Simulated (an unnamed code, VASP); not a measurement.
## SiC (Moissanite 3C) in two plane-wave programs

Wanted: the spread between two codes on one cell, functional and k mesh. The cell is taken from a series of runs on this material, whose earlier steps may have relaxed, scaled, displaced or heated it; both programs get it as it stands.

Main program and level: unnamed code; plane waves, with VASP 6.6.1 beside it; B3LYP.

### Step 1. Starting point

Symmetry: F-43m, No. 216, cubic system. The conventional cell has a = 4.358 Å, b = 4.358 Å, c = 4.358 Å, α = 90.00°, β = 90.00°, γ = 90.00°. Nearest to Si lie 4 C at 1.89 Å. Nearest to C lie 4 Si at 1.89 Å. Farther neighbours are not listed.

### Step 2. The unnamed code: single point, B3LYP

The unnamed code runs on its default PAW (the set named soft_2) files.

A single point takes one fixed geometry, so differences don't come from the geometry; what else differs is listed under the comparison.

input.yaml reads:

```yaml
crystal:
  lattice:
    - [0.0, 2.179, 2.179]
    - [2.179, 0.0, 2.179]
    - [2.179, 2.179, 0.0]
  atoms:
    - { symbol: Si, position: [0.0, 0.0, 0.0] }
    - { symbol: C, position: [0.25, 0.25, 0.25] }
kpoints:
  mp_grid: { grid: [6, 6, 6] }
  band_path:
    path:
      - [0.0, 0.0, 0.0]
      - [-0.5, -0.5, 0.0]
      - [-0.375, -0.375, 0.25]
      - [-0.375, 0.0, 0.375]
      - [0.0, 0.0, 0.5]
      - [-0.5, -0.25, 0.25]
    npoints: 1
hamiltonian:
  xc: b3lyp
scf:
  occupations: { method: gaussian, width: 0.02 }
  n_extra_bands: 5
output:
  eigenvalues: true
  populations: true
```

Launch:

```sh
dft run input.yaml --threads 8 --pin off --max-ram 16384MiB --backend cpu --events-out ev --progress --plain --runs-dir out
```

Numbers of over 12 decimals in the logs are rounded to 6 here.

The log of the run:

```text
scf.n_extra_bands = 5 over 4 filled bands (N_el = 8.0): the run solves 9 bands
Engine: dft, x86_64-unknown-linux-gnu
Pseudopotentials: kind: paw
Pseudopotential: Si, paw, valence charge 4, recommended cutoff 420 eV (normal), Si.paw
Pseudopotential: C, paw, valence charge 4, recommended cutoff 420 eV (normal), C.paw
Functional definition: B3LYP
  parameter a0 = 0.2
  parameter ax = 0.72
  parameter ac = 0.81
  exchange = (1 - a0 - ax)*slater_x + ax*b88_x + a0*exact_x
  correlation = (1 - ac)*vwn_rpa_c + ac*lyp_c
Crystal: 2 atoms, lattice volume = 20.692 Å³
Basis set: ecut = 420 eV, 411 PW (Γ), exchange–correlation on 48×48×48 points (8 copies of the dense FFT grid, shifted against one another)
Bands: 9, of which v1, the nominal top of the filled ones, is band 4 counted from 1 (3 counted from 0)
Symmetry: 24 space group operations
Space group: F-43m (ITA 216), of the structure as read, at distance tolerance 2.7e-5 Å
k-points: 16 of 216 (time reversal used)
Non-local potential: Si, projectors of the file, l = 0: 2, l = 1: 2, l = 2: 2
Non-local potential: C, projectors of the file, l = 0: 2, l = 1: 2, l = 2: 1
PAW form: soft (Blöchl's): semilocal exchange-correlation on the pseudo side does not see the compensation charge
PAW frozen core: Si, regenerated for the run's functional, and the local potential with it (the file was generated under x = pbe(κ = 0.804, μ = 0.219515), c = pbe(β = 0.066725))
PAW frozen core: C, regenerated for the run's functional, and the local potential with it (the file was generated under x = pbe(κ = 0.804, μ = 0.219515), c = pbe(β = 0.066725))
PAW one-centre angular grid: Si, 110 points (default); XC on 64 Gauss nodes
PAW one-centre angular grid: C, 110 points (default); XC on 64 Gauss nodes
Initial density: superposition of atomic densities (neutral atoms: chi_scale 0, normalization atom), corrected by the library's trained network
Initial wavefunctions: pseudopotential atomic-orbital guess
Functional: x = 0.1 slater + 0.9 b88, c = 0.19 vwn_rpa + 0.81 lyp, warm-up for x = 0.08 slater + 0.72 b88 + 0.2 exact, c = 0.19 vwn_rpa + 0.81 lyp
SCF iter   1: F=—  HF=-891.355887 eV  |F-HF|=—  |Δ(HF+E_count)|=         —  Δρ=1.42e-2  dr2=4.30e-2  ethr=1.77e-3  ⟨swp⟩=6.6  Hψ=696  notcnv=0
preconditioner: auto → none  [insulator: Δε(μ)=1.839 eV  Ē_g=15.177 eV  σ=0.020 eV  W_gap=1.00  n_scr=0 (ndim 8)  ℏωp=23.1 eV  f_vac=0.000  D(μ)=0.00/eV (n_scr^D=0)]
iter 2 solved again at ethr=3.27e-5 eV; its pass at ethr=5.37e-4 eV (dr2=2.62e-3 eV) is discarded
SCF iter   2: F=—  HF=-891.342247 eV  |F-HF|=—  |Δ(HF+E_count)|=   1.36e-2  Δρ=3.43e-3  dr2=2.70e-3  ethr=3.27e-5  ⟨swp⟩=3.0  Hψ=646  notcnv=0  defer=7
SCF iter   3: F=—  HF=-891.341350 eV  |F-HF|=—  |Δ(HF+E_count)|=   8.97e-4  Δρ=1.25e-3  dr2=2.95e-4  ethr=3.27e-5  ⟨swp⟩=2.6  Hψ=299  notcnv=0  defer=3
SCF iter   4: F=-891.341262 eV  HF=-891.341263 eV  |F-HF|=1.33e-6  |Δ(HF+E_count)|=   8.62e-5  Δρ=2.17e-4  dr2=7.83e-6  ethr=3.68e-6  ⟨swp⟩=2.1  Hψ=232  notcnv=0  defer=1
SCF 1 stopped early in 4 iterations: F = -891.341262 eV  dr2 = 7.83e-6
  greatest PAW one-centre occupation: 0.644 electrons in one spin orbital (limit 2), on the C atom at site 1 (counted from 0), in its partial waves of l = 0
Initial density: handed on by an earlier stage of this run
Initial wavefunctions: those handed on with the density
Functional: x = 0.08 slater + 0.72 b88 + 0.2 exact, c = 0.19 vwn_rpa + 0.81 lyp
Frozen-core exchange: fock
SCF iter   1: F=—  HF=-892.473492 eV  |F-HF|=—  |Δ(HF+E_count)|=         —  Δρ=4.59e-3  dr2=2.62e-3  ethr=9.78e-7  ⟨swp⟩=6.8  Hψ=744  notcnv=0
preconditioner: auto → none  [insulator: Δε(μ)=2.962 eV  Ē_g=17.388 eV  σ=0.020 eV  W_gap=1.00  n_scr=0 (ndim 8)  ℏωp=23.1 eV  f_vac=0.000  D(μ)=0.00/eV (n_scr^D=0)]
SCF iter   2: F=—  HF=-892.472676 eV  |F-HF|=—  |Δ(HF+E_count)|=   8.16e-4  Δρ=2.10e-3  dr2=6.07e-4  ethr=9.78e-7  ⟨swp⟩=3.1  Hψ=352  notcnv=0
SCF iter   3: F=—  HF=-892.474335 eV  |F-HF|=—  |Δ(HF+E_count)|=   1.66e-3  Δρ=4.40e-4  dr2=3.72e-5  ethr=9.78e-7  ⟨swp⟩=3.2  Hψ=288  notcnv=0  defer=1
SCF iter   4: F=—  HF=-892.474328 eV  |F-HF|=—  |Δ(HF+E_count)|=   6.62e-6  Δρ=4.06e-5  dr2=2.33e-6  ethr=3.64e-7  ⟨swp⟩=2.1  Hψ=216  notcnv=0
SCF iter   5: F=-892.474345 eV  HF=-892.474345 eV  |F-HF|=1.44e-7  |Δ(HF+E_count)|=   1.68e-5  Δρ=4.93e-5  dr2=4.38e-7  ethr=1.92e-9  ⟨swp⟩=4.0  Hψ=458  notcnv=0
SCF 2 stopped early in 5 iterations: F = -892.474345 eV  dr2 = 4.38e-7
hybrid outer 1: dexx = +1.941e-3 eV, tail = 2.13e-6 eV
Frozen-core exchange: fock
SCF iter   1: F=—  HF=-892.474339 eV  |F-HF|=—  |Δ(HF+E_count)|=         —  Δρ=1.91e-5  dr2=4.16e-8  ethr=1.33e-7  ⟨swp⟩=3.1  Hψ=318  notcnv=0
preconditioner: auto → none  [insulator: Δε(μ)=2.987 eV  Ē_g=17.390 eV  σ=0.020 eV  W_gap=1.00  n_scr=0 (ndim 8)  ℏωp=23.1 eV  f_vac=0.000  D(μ)=0.00/eV (n_scr^D=0)]
iter 2 solved again at ethr=1.54e-11 eV; its pass at ethr=4.83e-10 eV (dr2=1.23e-9 eV) is discarded
SCF iter   2: F=-892.474339 eV  HF=-892.474339 eV  |F-HF|=2.08e-9  |Δ(HF+E_count)|=   1.79e-9  Δρ=4.97e-6  dr2=3.23e-9  ethr=1.54e-11  ⟨swp⟩=2.6  Hψ=530  notcnv=0  defer=3
SCF 3 converged in 2 iterations: F = -892.474339 eV  dr2 = 3.23e-9
hybrid outer 2: dexx = +2.017e-8 eV, tail = 7.10e-9 eV, Δε = 1.04e-3 eV (about 7.70e-5 eV left of the loop's levels)
NSCF: frozen V_eff on 6 k-points
hybrid SCF converged: 2 outer / 7 inner (+4 warm-up), last move |dexx| = 2.02e-8 eV, tail = 7.10e-9 eV
Stability not checked: this state was not tested for a lower state beside it, because the functional holds exact exchange (a hybrid, or Hartree-Fock), whose exchange loop this test does not read (fock_operator; see scf.lower_state_search)
Free energy (F): -892.474339 eV
Frozen-core exchange: fock
Harris-Foulkes:  -892.474339 eV  (|F-HF|=2.08e-9)
Internal energy: -892.474339 eV  (E = F + TS)
E sigma→0 (E₀):  -892.474339 eV
Fermi energy:    10.367205 eV
--- Per-component energies (eV) ---
  E_band       = 20.548304
  E_kinetic    = 137.193945
  E_local      = -107.464974  (includes V_loc(G=0)·N_el)
  E_nonlocal   = 52.608229
  E_hartree    = 33.418603
  E_xc         = -86.200569
  E_vxc        = -88.622268  (∫ρ·V_xc dr)
  E_exx        = -14.866716  (= α·E_x^exact, valence–valence)
  E_paw        = -622.345015  (= ΣΔE_a)
  E_vpaw       = -10.270353  (= ΣTr[D̂ρ^β])
  E_aug_tail   = 0.000011  (compensation charges beyond the density's cutoff)
  E_ewald      = -284.783780
  E_core_change = -0.034074  (= ΣΔE_core)
  E_smearing   = -0.000000  (= −TS)
  E_closure    = -0.000000  (closes the sum)
  Σ components = -892.474339   (vs F -892.474339, Δ=0.00e0)
--- Band table (eV; the first three rows and the last of 16) ---
  k-point 0: bands = ["-7.6779", "8.8739", "8.8739", "8.8739", "16.9402", "17.9086", "17.9086", "17.9086", "25.3593"]
  k-point 1: bands = ["-7.1062", "6.3779", "8.5261", "8.5261", "16.9743", "18.4652", "18.4652", "19.0933", "23.8232"]
  k-point 2: bands = ["-5.4940", "2.3035", "7.9731", "7.9731", "16.2612", "18.3079", "18.3079", "20.8571", "25.1870"]
  k-point 15: bands = ["-2.2371", "1.0685", "4.1394", "4.3405", "14.5464", "17.7165", "21.7140", "23.1021", "25.2248"]
--- Löwdin populations: 2 sites ---
  site symbol       q [e]
     0     Si      2.8926
     1      C      5.0271
  spilling = 0.010040 (of n_electrons = 8.000000)
```

It took 4.9 s on 8 threads of AMD EPYC 7R43 (Zen 3), shared host; peak memory 0.66 GiB.

The column dr2 measures how far the density is from self-consistency, as an energy; F and HF (Harris–Foulkes) agree once it is small.

### Step 3. VASP: single point, B3LYP

The same cell, functional (in two slightly different forms), mesh and smearing now go to VASP, with its own data sets.

Lines of VASP's logs that name or quote its potential files are left out.

The run reads the wave functions of an earlier VASP run, which isn't shown here.

INCAR reads:

```
SYSTEM = SiC
PREC = Accurate
ENCUT = 520
EDIFF = 1E-06
NELM = 100
ISMEAR = 0
SIGMA = 0.02
LREAL = .FALSE.
ALGO = Normal
LHFCALC = .TRUE.
AEXX = 0.2
GGA = B3
AGGAX = 0.72
AGGAC = 0.81
ALDAC = 0.19
LASPH = .TRUE.
NBANDS = 10
PRECFOCK = Fast
LORBIT = 11
LWAVE = .FALSE.
LCHARG = .FALSE.
KPAR = 4
ISIF = 2
```

POSCAR reads:

```
SiC
1.0
    0.0000000000      2.1790000000      2.1790000000
    2.1790000000      0.0000000000      2.1790000000
    2.1790000000      2.1790000000      0.0000000000
Si C
1 1
Direct
    0.0000000000      0.0000000000      0.0000000000
    0.2500000000      0.2500000000      0.2500000000
```

KPOINTS reads:

```
Automatic mesh
0
Gamma
6 6 6
0 0 0
```

PAW data sets: Si and C (PBE family, release 64).

Launch:

```sh
mpirun -np 4 vasp_std
```

The log of the run:

```text
[banner, memory and clock lines left out]
running    4 mpi-ranks, on    1 nodes
 distrk:  each k-point on    1 cores,    4 groups
 distr:  one band on    1 cores,    1 groups

 POSCAR found type information on POSCAR SiC
 POSCAR found :  2 types and       2 ions
|                                                                             |
|               ----> ADVICE to this user running VASP <----                  |
|                                                                             |
|     You enforced a specific xc type in the INCAR file but a different       |
|     [... a line on the potential file left out ...]
|     I HOPE YOU KNOW WHAT YOU ARE DOING!                                     |
|                                                                             |

 LDA part: xc-table for (Slater(with rela. corr.)+VWN3), standard interpolation
 found WAVECAR, reading the header
 POSCAR, INCAR and KPOINTS ok, starting setup
 FFT: planning ... GRIDC
 FFT: planning ... GRID_SOFT
 FFT: planning ... GRID
 reading WAVECAR
 the WAVECAR file was read successfully
 initial charge from wavefunction
 entering main loop
       N       E                     dE             d eps       ncg     rms          rms(c)
DAV:   1    -0.166306088711E+02   -0.16631E+02   -0.44489E-01   334   0.329E+00    0.745E-01
DAV:   2    -0.166251016036E+02    0.55073E-02   -0.20552E-02   332   0.115E+00    0.680E-01
DAV:   3    -0.166225155034E+02    0.25861E-02   -0.11417E-02   328   0.570E-01    0.409E-01
DAV:   4    -0.166225878100E+02   -0.72307E-04   -0.13631E-03   368   0.216E-01    0.257E-01
DAV:   5    -0.166225072837E+02    0.80526E-04   -0.90543E-05   338   0.602E-02    0.164E-01
DAV:   6    -0.166224811377E+02    0.26146E-04   -0.50247E-05   332   0.392E-02    0.106E-01
DAV:   7    -0.166224767725E+02    0.43652E-05   -0.11577E-05   350   0.203E-02    0.690E-02
DAV:   8    -0.166224756140E+02    0.11586E-05   -0.22698E-06   212   0.963E-03    0.431E-02
DAV:   9    -0.166224753847E+02    0.22931E-06   -0.86566E-07   160   0.676E-03
   1 F= -.16622475E+02 E0= -.16622475E+02  d E =-.432395E-29
```

From OUTCAR (step 3):

```text
ion  position               nearest neighbor table
   1  0.000  0.000  0.000-   2 1.89   2 1.89   2 1.89   2 1.89
   2  0.250  0.250  0.250-   1 1.89   1 1.89   1 1.89   1 1.89

  LATTYP: Found a face centered cubic cell.
 ALAT       =     4.3580000000

 Subroutine GETGRP returns: Found 24 space group operations
 (whereof 24 operations were pure point group operations)

The static configuration has the point symmetry T_d .

 Found     16 irreducible k-points:

   k-points           NKPTS =     16   k-points in BZ     NKDIM =    216   number of bands    NBANDS=     10

   dimension x,y,z NGX =    24 NGY =   24 NGZ =   24
   dimension x,y,z NGXF=    48 NGYF=   48 NGZF=   48

   ENCUT  =  520.0 eV  38.22 Ry    6.18 a.u.   5.73  5.73  5.73*2*pi/ulx,y,z

   NELECT =       8.0000    total number of electrons

 k-points in reciprocal lattice and weights: Automatic mesh
   0.00000000  0.00000000  0.00000000       0.005
   0.16666667  0.00000000  0.00000000       0.037
   0.33333333  0.00000000  0.00000000       0.037
   0.50000000  0.00000000  0.00000000       0.019
   0.16666667  0.16666667  0.00000000       0.028
   0.33333333  0.16666667  0.00000000       0.111
   0.50000000  0.16666667  0.00000000       0.111
  -0.33333333  0.16666667  0.00000000       0.111
  -0.16666667  0.16666667  0.00000000       0.056
[...]
-0.33333333  0.33333333  0.16666667       0.111
  -0.33333333  0.50000000  0.16666667       0.056

  exchange ACFDT corr.  =         0.00000000  see jH, gK, PRB 81, 115126

 average (electrostatic) potential at core
       1 -77.1527       2 -40.9089

 E-fermi :   7.6604

 k-point     1 :       0.0000    0.0000    0.0000
  band No.  band energies     occupation
      1      -9.0592      2.00000
      2       7.5069      2.00000
      3       7.5069      2.00000
      4       7.5069      2.00000
      5      15.6051      0.00000
      6      16.5379      0.00000
      7      16.5379      0.00000
      8      16.5379      0.00000
      9      24.1237      0.00000
    ...

 k-point     2 :       0.1667    0.0000    0.0000
  band No.  band energies     occupation
      1      -8.4871      2.00000
      2       5.0091      2.00000
      3       7.1554      2.00000
      4       7.1554      2.00000
      5      15.6244      0.00000
      6      17.1008      0.00000
      7      17.1008      0.00000
      8      17.7427      0.00000
      9      22.5481      0.00000
    ...

 k-point     3 :       0.3333    0.0000    0.0000
  band No.  band energies     occupation
      1      -6.8729      2.00000
      2       0.9291      2.00000
      3       6.5977      2.00000
      4       6.5977      2.00000
      5      14.9206      0.00000
      6      16.9607      0.00000
      7      16.9607      0.00000
      8      19.5093      0.00000
      9      23.9069      0.00000
    ...

  Total        0.3845447      0.3845447      0.3845447     -0.0000000     -0.0000000      0.0000000
  in kB       29.7752681     29.7752681     29.7752681     -0.0000000     -0.0000000      0.0000000
  external PRESSURE =      29.7752681 kB  Pullay stress =       0.0000000 kB

  energy-cutoff  :      520.00
  volume of cell :       20.69
      direct lattice vectors                 reciprocal lattice vectors
     0.000000000  2.179000000  2.179000000    -0.229463056  0.229463056  0.229463056
     2.179000000  0.000000000  2.179000000     0.229463056 -0.229463056  0.229463056
     2.179000000  2.179000000  0.000000000     0.229463056  0.229463056 -0.229463056

 POSITION                                       TOTAL-FORCE (eV/Angst)
 -----------------------------------------------------------------------------------
      0.00000      0.00000      0.00000         0.000000      0.000000     -0.000000
      1.08950      1.08950      1.08950        -0.000000     -0.000000      0.000000
 -----------------------------------------------------------------------------------
    total drift:                                0.000001      0.000000      0.000000

  FREE ENERGIE OF THE ION-ELECTRON SYSTEM (eV)
  ---------------------------------------------------
  free  energy   TOTEN  =       -16.6224753847 eV

  energy  without entropy=      -16.6224753847  energy(sigma->0) =      -16.62247538

 total charge
# of ion       s       p       d       tot
------------------------------------------
    1        0.714   0.985   0.000   1.699
    2        0.836   1.741   0.000   2.577
--------------------------------------------------
tot          1.550   2.726   0.000   4.276

[... 3 further parts left out ...]
```

The run ends at a pressure of 2.98 GPa.

### Step 4. Differences

Known differences besides the potentials themselves: exact exchange at q = 0 is treated differently, which shows on coarse meshes; VASP keeps PBE cores, the unnamed code makes them for the functional; the cutoff is 420 eV in the unnamed code and 520 eV in VASP; VASP's log shows a relativistic correction to its local exchange, the unnamed code's none; VASP takes a coarser grid for exact exchange (PRECFOCK = Fast). Total energies have different zeros and are not compared.

The two programs side by side:

| quantity | unnamed code | VASP | difference |
| --- | --- | --- | --- |
| gap on the k mesh (eV) | 2.987 | 3.014 | -0.027 |

A gap on the mesh is an upper bound, since the band edges may lie between its points.

### Step 5. What came out

| Property | Result |
| --- | --- |
| difference in gap on the k mesh (single point, B3LYP) | -0.027 eV |

**Reading.** The difference in gap on the k mesh is -0.027 eV (single point, B3LYP), within the 0.08 eV picked in this series as the mark of a large difference. Such differences can come from data sets, numerical settings and the points named under the comparisons, not from the functional's error against experiment.

[Lines on the potential files, build, host, timing and source positions are cut from VASP's logs without a mark.]

[Logs are printed without paths, hosts, clocks, repeated set-up lines and the standing remarks that a program may print on its own settings, such as how far it seeks lower states.]

[Hosts, paths, dates, database ids (printed as entryN), source tags and the programs' standing remarks are cut or masked in the printed files.]

[VASP runs that did not converge can be left out without a line of their own.]
